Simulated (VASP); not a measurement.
# Settings for C: relaxation of the atoms

C, sheet, 2 atoms in the cell. PBE; PAW potentials C (PBE set). VASP 6.6.1.

Wanted: energy within 2 meV/atom; shortest distances from each atom, periodic images included within 0.005 Å.

What the run is for: geometry; Accuracy asked: standard.

Caution: the series after EDIFF ran at its loose choice, so their scatter is partly unfinished convergence.

POSCAR:
```
C
1.0
    2.4564546488      0.0000000000      0.0000000000
    1.2281170908     -2.1274157688      0.0000000000
    0.0000000000      0.0000000000    -16.0006518066
C
2
Direct
   -0.0011720000     -0.0206870000      0.4972220000
    0.6833990000      0.6240760000      0.4974610000
```

The series start from Plane-wave cutoff (eV): 520; k-point mesh: 6 × 6 × 1; Ionic threshold (EDIFFG): -0.01; Electronic threshold (eV): 1e-6; Precision mode (PREC): Accurate; Relaxation algorithm: IBRION=2. Each series keeps the choices made before it, and each single choice may use up half of a tolerance.

## Plane-wave cutoff (eV)

| Plane-wave cutoff (eV) | Energy less reference (meV/atom) | Shortest distances from each atom, periodic images included, largest deviation (Å) | SCF iterations | Time (s) |
|---|---|---|---|---|
| 360 | -8.4 | 0.0060 | 93 | 32 |
| 400 | 1.4 | 0.0096 | 61 | 23 |
| 460 | 7.5 | 0.0001 | 100 | 58 |
| 520 | 9.2 | 0.0001 | 100 | 74 |
| 640 | 4.8 | 0.0000 | 101 | 84 |
| 800 (reference) | 0.0 | 0.0000 | 102 | 118 |

Chosen: 800; the next looser run is off by more than half of the tolerance, so convergence isn't shown beyond this value.

## k-point mesh

| k-point mesh | Energy less reference (meV/atom) | Shortest distances from each atom, periodic images included, largest deviation (Å) | SCF iterations | Time (s) |
|---|---|---|---|---|
| 3 × 3 × 1 | 258.1 | 0.0456 | 69 | 37 |
| 5 × 5 × 1 | 14.9 | 0.0000 | 74 | 59 |
| 6 × 6 × 1 | 28.9 | 0.0126 | 102 | 118 |
| 8 × 8 × 1 | 2.6 | 0.0000 | 74 | 102 |
| 10 × 10 × 1 (reference) | 0.0 | 0.0000 | 78 | 157 |

Chosen: 10 × 10 × 1; the next looser run is off by more than half of the tolerance, so convergence isn't shown beyond this value.

## Ionic threshold (EDIFFG)

| Ionic threshold (EDIFFG) | Energy less reference (meV/atom) | Shortest distances from each atom, periodic images included, largest deviation (Å) | SCF iterations |
|---|---|---|---|
| -0.1 | 0.0 | 0.0002 | 62 |
| -0.05 | 0.0 | 0.0002 | 62 |
| -0.02 | 0.0 | 0.0002 | 70 |
| -0.01 | 0.0 | 0.0000 | 78 |
| -0.005 | 0.0 | 0.0000 | 78 |
| -0.002 (reference) | 0.0 | 0.0000 | 78 |

Chosen: -0.1, the loosest value from which every tighter one stays within half of the tolerance.

## Electronic threshold (eV)

| Electronic threshold (eV) | Energy less reference (meV/atom) | Shortest distances from each atom, periodic images included, largest deviation (Å) | SCF iterations | Time (s) |
|---|---|---|---|---|
| 0.0001 | 0.0 | 0.0000 | 46 | 85 |
| 1e-5 | 0.0 | 0.0000 | 53 | 101 |
| 1e-6 | 0.0 | 0.0000 | 62 | 122 |
| 1e-7 (reference) | 0.0 | 0.0000 | 69 | 124 |

Chosen: 0.0001.

## Precision mode (PREC)

| Precision mode (PREC) | Energy less reference (meV/atom) | Shortest distances from each atom, periodic images included, largest deviation (Å) | SCF iterations | Time (s) |
|---|---|---|---|---|
| Normal | 0.0 | 0.0000 | 46 | 47 |
| Accurate (reference) | 0.0 | 0.0000 | 46 | 85 |

Chosen: Normal.

## Relaxation algorithm

| Relaxation algorithm | Energy less reference (meV/atom) | Shortest distances from each atom, periodic images included, largest deviation (Å) | SCF iterations |
|---|---|---|---|
| IBRION=2 | 0.0 | 0.0000 | 46 |
| IBRION=2 POTIM=0.2 | 0.0 | 0.0009 | 40 |
| IBRION=2 POTIM=0.8 | 0.0 | 0.0004 | 43 |
| IBRION=1 | 0.0 | 0.0002 | 59 |
| IBRION=1 POTIM=0.2 | 0.0 | 0.0002 | 36 |
| IBRION=1 POTIM=0.3 NFREE=3 | 0.0 | 0.0002 | 37 |
| IBRION=3 POTIM=0.2 SMASS=0.4 | crashed | crashed | 84 |
| IBRION=3 POTIM=0.3 | crashed | crashed | 56 |

Chosen: IBRION=2.

VASP's message at the runs that stop: internal error in: us.F  at line: 1398 internal ERROR SETYLM_AUG: 9 -34 36 36 8 1 -35 If you are not a developer, you should not encounter this problem. Please submit a bug report.

VASP's message at the runs that stop: internal error in: us.F  at line: 1398 internal ERROR SETYLM_AUG: -32 9 256 4 -33 8 8 If you are not a developer, you should not encounter this problem. Please submit a bug report.

## All choices together

| Input | Energy less reference (meV/atom) | Shortest distances from each atom, periodic images included, largest deviation (Å) | Time (s) |
|---|---|---|---|
| the program's defaults (naive) | 30.9 | 0.0022 | 4.9 |
| chosen settings | 0.0 | 0.0002 | 47 |
| reference settings throughout | 0.0 | 0.0000 | 212 |

The chosen settings stay within the tolerance of the reference run, but the reference itself isn't shown to be converged in: Plane-wave cutoff (eV), k-point mesh.

Values of the reference run: Shortest distances from each atom, periodic images included: 1.418, 1.418, 1.418, 2.456, 1.418, 1.418, 1.418, 2.456 Å.

## The input

INCAR:
```
GGA = PE
LDIPOL = True
IDIPOL = 3
DIPOL = 0.5 0.5 0.497
ISMEAR = 0
SIGMA = 0.03
LWAVE = False
LCHARG = False
ISIF = 0
NSW = 120
PREC = Normal
LASPH = True
LREAL = False
ALGO = Normal
EDIFF = 1E-4
NELM = 120
GGA_COMPAT = False
IBRION = 2
EDIFFG = -0.1
NELMIN = 4
ENCUT = 800
EFERMI = MIDGAP
NELMDL = -8
```

KPOINTS:
```
Automatic mesh
0
Gamma
  10 10 1
  0 0 0
```

Commands:
```
cat potpaw_PBE.64/C/POTCAR > POTCAR
mpirun -np 1 vasp_std > vasp.out
```

The chosen input took VASP 6.6.1 47 s on 1 core (Intel Xeon 6975P-C (Granite Rapids)), a shared host.

## An input that fails: force threshold below the noise of the forces (with PREC = Low)

It ends without the result that was asked for.

Changes against the starting input:
```
- NSW = 120
- PREC = Accurate
- EDIFF = 1e-06
- NELM = 120
- EDIFFG = -0.01
- NELMIN = 4
+ NSW = 30
+ PREC = Low
+ EDIFF = 0.001
+ NELM = 56
+ EDIFFG = -0.0001
```
